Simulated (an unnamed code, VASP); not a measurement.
# Cross-check of MgCr2O4 between VASP and the unnamed code, part 2 of 2

One calculation is typed for both programs; each brings its own data sets and cutoff. How far apart do they land?

VASP 6.6.1 and the unnamed code.

So far. Step 2 (unnamed code: single point, PBE, DFT+U): The run ends at a pressure of 6.67 GPa, with forces up to 0.72 eV/Å.

In doubt: warnings of the run leave room for a lower electronic state, so energies may not be the lowest and differences between runs may mislead.

## (3) VASP: single point, PBE, DFT+U

Level of this step: PBE, DFT+U (Cr d 3.5 eV), spin-polarised from a ferrimagnetic start; plane waves and PAW (Mg, Cr_pv, O) (VASP).

The same cell, functional, mesh and smearing now go to VASP, with its own data sets and cutoff.

Lines of VASP's logs that name or quote its potential files are left out.

The input, INCAR:

```
SYSTEM = MgCr2O4
PREC = Normal
ENCUT = 480
EDIFF = 1E-06
NELM = 150
ISMEAR = -1
SIGMA = 0.1
LREAL = .FALSE.
ALGO = Normal
GGA = PE
NBANDS = 67
ISPIN = 2
MAGMOM = 0 0 3 3 3 -3 0 0 0 0 0 0 0 0
LDAU = .TRUE.
LDAUTYPE = 2
LDAUL = -1 2 -1
LDAUU = 0 3.5 0
LDAUJ = 0 0 0
LDAUPRINT = 1
LASPH = .TRUE.
LMAXMIX = 4
LORBIT = 11
LWAVE = .FALSE.
LCHARG = .FALSE.
KPAR = 4
AMIX = 0.2
BMIX = 1E-04
AMIX_MAG = 0.8
BMIX_MAG = 1E-04
```

The input, POSCAR:

```
MgCr2O4
1.0
   -2.9459950000      2.9459950000      4.1583850000
    2.9459950000     -2.9459950000      4.1583850000
    2.9459950000      2.9459950000     -4.1583850000
Mg Cr O
2 4 8
Direct
    0.7500000000      0.2500000000      0.5000000000
    0.0000000000      0.0000000000      0.0000000000
    0.3750000000      0.6250000000      0.7500000000
    0.3750000000      0.1250000000      0.7500000000
    0.8750000000      0.6250000000      0.2500000000
    0.3750000000      0.6250000000      0.2500000000
    0.1348000000      0.8665000000      0.2683000000
    0.6165000000      0.8482000000      0.2317000000
    0.5982000000      0.8665000000      0.7317000000
    0.6165000000      0.3848000000      0.7683000000
    0.6152000000      0.3835000000      0.2317000000
    0.1335000000      0.8652000000      0.7317000000
    0.1518000000      0.3835000000      0.7683000000
    0.1335000000      0.4018000000      0.2683000000
```

The input, KPOINTS:

```
Automatic mesh
0
Gamma
8 8 8
0 0 0
```

Potentials, in the order of the species: Mg, Cr_pv and O (PBE family, release 64).

On the command line:

```
$ mpirun -np 4 vasp_std
```

Numbers of over 12 decimals in the logs are rounded to 6 here.

The program printed:

```text
[banner, memory and clock lines left out]
running    4 mpi-ranks, on    1 nodes
 distrk:  each k-point on    1 cores,    4 groups
 distr:  one band on    1 cores,    1 groups

 POSCAR found type information on POSCAR MgCrO
 POSCAR found :  3 types and      14 ions
 LDA part: xc-table for (Slater+PW92), standard interpolation
 POSCAR, INCAR and KPOINTS ok, starting setup
 FFT: planning ... GRIDC
 FFT: planning ... GRID_SOFT
 FFT: planning ... GRID
 WAVECAR not read
 entering main loop
       N       E                     dE             d eps       ncg     rms          rms(c)
DAV:   1     0.128091374748E+04    0.12809E+04   -0.51165E+04 42280   0.153E+03
DAV:   2     0.295862846987E+02   -0.12513E+04   -0.11602E+04 42599   0.472E+02
DAV:   3    -0.116088339972E+03   -0.14567E+03   -0.14249E+03 43954   0.170E+02
DAV:   4    -0.120516893336E+03   -0.44286E+01   -0.43846E+01 48636   0.299E+01
DAV:   5    -0.120614763361E+03   -0.97870E-01   -0.97701E-01 52407   0.435E+00    0.441E+01
DAV:   6    -0.104272938074E+03    0.16342E+02   -0.52607E+01 53532   0.411E+01    0.246E+01
DAV:   7    -0.104050208581E+03    0.22273E+00   -0.15265E+01 49758   0.191E+01    0.191E+01
DAV:   8    -0.104122248652E+03   -0.72040E-01   -0.20819E+00 43793   0.127E+01    0.146E+01
DAV:   9    -0.104232536635E+03   -0.11029E+00   -0.91859E-01 51430   0.989E+00    0.788E+00
DAV:  10    -0.104221951118E+03    0.10586E-01   -0.32247E-01 46322   0.468E+00    0.157E+00
DAV:  11    -0.104207828555E+03    0.14123E-01   -0.10623E-01 47850   0.178E+00    0.525E-01
DAV:  12    -0.104207516815E+03    0.31174E-03   -0.17070E-02 46592   0.731E-01    0.320E-01
DAV:  13    -0.104207349339E+03    0.16748E-03   -0.15386E-03 46536   0.276E-01    0.186E-01
DAV:  14    -0.104207470106E+03   -0.12077E-03   -0.59312E-04 48245   0.104E-01    0.801E-02
DAV:  15    -0.104207537897E+03   -0.67792E-04   -0.11268E-04 46665   0.481E-02    0.367E-02
DAV:  16    -0.104207545227E+03   -0.73297E-05   -0.19048E-05 49718   0.281E-02    0.246E-02
DAV:  17    -0.104207545255E+03   -0.27489E-07   -0.16570E-05 49393   0.225E-02    0.736E-03
DAV:  18    -0.104207545504E+03   -0.24969E-06   -0.44815E-06 38901   0.116E-02
   1 F= -.10420755E+03 E0= -.10420755E+03  d E =-.149209E-06  mag=     6.0000
```

Hardware: 4 MPI ranks of AMD EPYC 7R43 (Zen 3), shared host.

OUTCAR, selected parts (step 3):

```text
ion  position               nearest neighbor table
   1  0.750  0.250  0.500-  10 1.93  11 1.93   8 1.93  13 1.93   2 3.61   2 3.61   2 3.61   2 3.61

  LATTYP: Found a body centered tetragonal cell.
 ALAT       =     5.8919900000
 C/A-ratio  =     1.4115383767

 Subroutine GETGRP returns: Found 16 space group operations
 (whereof  8 operations were pure point group operations)

The static configuration has the point symmetry D_2d.
 The point group associated with its full space group is D_4h.

 Found    150 irreducible k-points:

   k-points           NKPTS =    150   k-points in BZ     NKDIM =    150   number of bands    NBANDS=     67

   dimension x,y,z NGX =    32 NGY =   32 NGZ =   32
   dimension x,y,z NGXF=    64 NGYF=   64 NGZF=   64

   ENCUT  =  480.0 eV  35.28 Ry    5.94 a.u.  10.52 10.52 10.52*2*pi/ulx,y,z

   NELECT =     100.0000    total number of electrons

 k-points in reciprocal lattice and weights: Automatic mesh
   0.00000000  0.00000000  0.00000000       0.002
   0.12500000 -0.00000000  0.00000000       0.008
  -0.00000000  0.12500000  0.00000000       0.004
   0.12500000 -0.00000000 -0.12500000       0.004
   0.25000000 -0.00000000  0.00000000       0.008
  -0.00000000  0.25000000  0.00000000       0.004
   0.25000000 -0.00000000 -0.25000000       0.004
   0.37500000 -0.00000000  0.00000000       0.008
  -0.00000000  0.37500000  0.00000000       0.004
[...]
o =  0.9517  v =  0.0000  0.0000  0.0000  0.0000  0.0000  0.0000  0.0000 -0.0017 -0.8128  0.5826      0.0000  0.0000  0.0000  0.0000  0.0000  0.0000  0.0000  0.0000  0.0000  0.0000

 average (electrostatic) potential at core
       1 -34.1170       2 -34.1170       3 -70.9732       4 -70.9727       5 -70.9732
       6 -71.0445       7 -69.4700       8 -69.4699       9 -69.4700      10 -69.4796
      11 -69.4700      12 -69.4796      13 -69.4700      14 -69.4699

 E-fermi :   6.2536

 spin component 1
 k-point     1 :       0.0000    0.0000    0.0000
  band No.  band energies     occupation
    ...
     49       3.6418      1.00000
     50       3.8023      1.00000
     51       4.0370      1.00000
     52       4.0451      1.00000
     53       4.0898      1.00000
     54       8.6571      0.00000
     55       8.6629      0.00000
     56       8.6740      0.00000
     57       8.8083      0.00000
     58       8.8110      0.00000
    ...

 k-point     2 :       0.1250   -0.0000    0.0000
  band No.  band energies     occupation
    ...
     49       3.7732      1.00000
     50       3.8486      1.00000
     51       4.0588      1.00000
     52       4.0819      1.00000
     53       4.1251      1.00000
     54       8.5996      0.00000
     55       8.6348      0.00000
     56       8.6426      0.00000
     57       8.7697      0.00000
     58       8.7818      0.00000
    ...

 k-point     3 :      -0.0000    0.1250    0.0000
  band No.  band energies     occupation
    ...
     49       3.7772      1.00000
     50       3.8468      1.00000
     51       4.0537      1.00000
     52       4.0872      1.00000
     53       4.1254      1.00000
     54       8.5953      0.00000
     55       8.6330      0.00000
     56       8.6492      0.00000
     57       8.7723      0.00000
     58       8.7798      0.00000
    ...

 k-point     4 :       0.1250   -0.0000   -0.1250
  band No.  band energies     occupation
    ...
     49       3.7479      1.00000
     50       3.8011      1.00000
     51       4.0511      1.00000
     52       4.0595      1.00000
     53       4.1853      1.00000
     54       8.6400      0.00000
     55       8.6707      0.00000
     56       8.6812      0.00000
     57       8.7553      0.00000
     58       8.7583      0.00000
    ...

 k-point     5 :       0.2500   -0.0000    0.0000
  band No.  band energies     occupation
    ...
     49       3.9239      1.00000
     50       3.9389      1.00000
     51       4.1192      1.00000
     52       4.1532      1.00000
     53       4.1874      1.00000
     54       8.4542      0.00000
     55       8.5701      0.00000
     56       8.5739      0.00000
     57       8.6692      0.00000
     58       8.7129      0.00000
    ...

 k-point     6 :      -0.0000    0.2500    0.0000
  band No.  band energies     occupation
    ...
     49       3.9178      1.00000
     50       3.9434      1.00000
     51       4.1153      1.00000
     52       4.1578      1.00000
     53       4.1886      1.00000
     54       8.4512      0.00000
     55       8.5706      0.00000
     56       8.5773      0.00000
     57       8.6730      0.00000
     58       8.7111      0.00000
    ...

  Total        6.9170030      8.2105720      7.3852269      0.0000000      0.0000000      0.9246295
  in kB       76.7679328     91.1245293     81.9644876      0.0000000      0.0000000     10.2619438
  external PRESSURE =      83.2856499 kB  Pullay stress =       0.0000000 kB

  energy-cutoff  :      480.00
  volume of cell :      144.36
      direct lattice vectors                 reciprocal lattice vectors
    -2.945995000  2.945995000  4.158385000     0.000000000  0.169721945  0.120238987
     2.945995000 -2.945995000  4.158385000     0.169721945  0.000000000  0.120238987
     2.945995000  2.945995000 -4.158385000     0.169721945  0.169721945  0.000000000

 POSITION                                       TOTAL-FORCE (eV/Angst)
 -----------------------------------------------------------------------------------
      0.00000      2.94599      2.07919        -0.012480      0.000000      0.008764
      0.00000      0.00000      0.00000         0.012480      0.000000     -0.008764
      2.94599      1.47300      1.03960        -0.000000      0.000000      0.000000
      1.47300      2.94599     -1.03960        -0.000000      0.000000      0.000000
      0.00000      1.47300      5.19798        -0.000000      0.000000      0.000000
      1.47300      0.00000      3.11879        -0.000000      0.000000      0.000000
      2.94599     -1.36517      3.04810         0.033796      0.270519     -0.241359
      1.36517     -0.00000      5.12729        -0.303185      0.000000     -0.193602
      2.94600      1.36517      3.04810         0.033796     -0.270519     -0.241359
      1.58082      2.94599      0.96890         0.397560      0.000000     -0.308158
     -0.00000      1.36517      3.18948        -0.033796     -0.270519      0.241359
      4.31117      0.00000      1.11029        -0.397560      0.000000      0.308158
      2.94599      1.58082     -0.96890        -0.033796      0.270519      0.241359
      1.58082     -0.00000      1.11029         0.303185      0.000000      0.193602
 -----------------------------------------------------------------------------------
    total drift:                                0.000000      0.000000     -0.000000

  FREE ENERGIE OF THE ION-ELECTRON SYSTEM (eV)
  ---------------------------------------------------
  free  energy   TOTEN  =      -104.2075455043 eV

  energy  without entropy=     -104.2075453551  energy(sigma->0) =     -104.20754543

 total charge
# of ion       s       p       d       tot
------------------------------------------
    1        0.168   0.197   0.086   0.451
    2        0.168   0.197   0.086   0.451
    3        0.301   6.350   4.006  10.656
    4        0.301   6.350   4.006  10.656
    5        0.301   6.350   4.006  10.656
    6        0.302   6.351   4.001  10.654
    7        1.558   3.537   0.000   5.095
    8        1.558   3.537   0.000   5.095
    9        1.558   3.537   0.000   5.095
   10        1.558   3.537   0.000   5.095
   11        1.558   3.537   0.000   5.095
   12        1.558   3.537   0.000   5.095
   13        1.558   3.537   0.000   5.095
   14        1.558   3.537   0.000   5.095
--------------------------------------------------
tot         14.003  54.093  16.191  84.287

 magnetization (x)
# of ion       s       p       d       tot
------------------------------------------
    1        0.002   0.002   0.001   0.005
    2        0.002   0.002   0.001   0.005
    3        0.024   0.028   2.875   2.927
    4        0.024   0.028   2.875   2.926
    5        0.024   0.028   2.875   2.927
    6       -0.016  -0.027  -2.838  -2.881
    7       -0.001  -0.007   0.000  -0.008
    8       -0.001  -0.007   0.000  -0.007
    9       -0.001  -0.007   0.000  -0.008
   10       -0.002  -0.016   0.000  -0.018
   11       -0.001  -0.007   0.000  -0.008
   12       -0.002  -0.016   0.000  -0.018
   13       -0.001  -0.007   0.000  -0.008
   14       -0.001  -0.007   0.000  -0.007
--------------------------------------------------
tot          0.051  -0.012   5.787   5.826

[... 6 further parts left out ...]
```

The run ends at a pressure of 8.33 GPa, with forces up to 0.50 eV/Å.

## (4) Comparison

Known differences besides the PAW data sets themselves: U acts on the PAW sphere in VASP and on atomic orbitals in the unnamed code, so only states and trends compare; the data sets hold 124 valence electrons in the unnamed code (default PAW (the set named soft_2) files) and 100 in VASP; the cutoff is 420 eV in the unnamed code and 480 eV in VASP (PREC = Normal); site moments are counted in spheres of each program's own size. Total energies have different zeros and are not compared.

Compared:

```tsv
quantity	unnamed code	VASP	difference
pressure (GPa)	6.67	8.33	-1.66
gap on the k mesh (eV)	2.878	2.994	-0.116
total moment (μB)	6.00	6.00	0.00
moment on Cr3 (μB)	2.48	2.93	-0.44
moment on Cr5 (μB)	2.48	2.93	-0.44
moment on Cr4 (μB)	2.48	2.93	-0.44
moment on Cr6 (μB)	-2.45	-2.88	+0.43
```

Forces on 10 of the 14 atoms, picked by the larger force of the two programs (eV/Å; atoms numbered as in POSCAR):

```tsv
atom	unnamed code x, y, z	VASP x, y, z
Mg1	-0.013, 0.000, 0.009	-0.012, 0.000, 0.009
Mg2	0.013, 0.000, -0.009	0.012, 0.000, -0.009
O7	0.034, 0.439, -0.360	0.034, 0.271, -0.241
O8	-0.472, 0.000, -0.312	-0.303, 0.000, -0.194
O9	0.034, -0.439, -0.360	0.034, -0.271, -0.241
O10	0.579, 0.000, -0.435	0.398, 0.000, -0.308
O11	-0.034, -0.439, 0.360	-0.034, -0.271, 0.241
O12	-0.579, 0.000, 0.435	-0.398, 0.000, 0.308
O13	-0.034, 0.439, 0.360	-0.034, 0.271, 0.241
O14	0.472, 0.000, 0.312	0.303, 0.000, 0.194
```

The forces differ by 92 meV/Å r.m.s., which is 52.2 % of the r.m.s. force of 0.18 eV/Å (both taken over all components). The unnamed code's pressure holds a Pulay correction of 0.72 GPa; VASP's holds none.

## (5) Summary of results

```
difference in moment on Cr3 (single point, PBE, DFT+U) : -0.44 μB
```

What this shows: The difference in moment on Cr3 is -0.44 μB (single point, PBE, DFT+U). How closely two codes agree says nothing of how well the functional describes the real material.

[Lines on the potential files, build, host, timing and source positions are cut from VASP's logs without a mark.]

[Logs are printed without paths, hosts, clocks, repeated set-up lines and the standing remarks that a program may print on its own settings, such as how far it seeks lower states.]

[Hosts, paths, dates, database ids (printed as entryN), source tags and the programs' standing remarks are cut or masked in the printed files.]
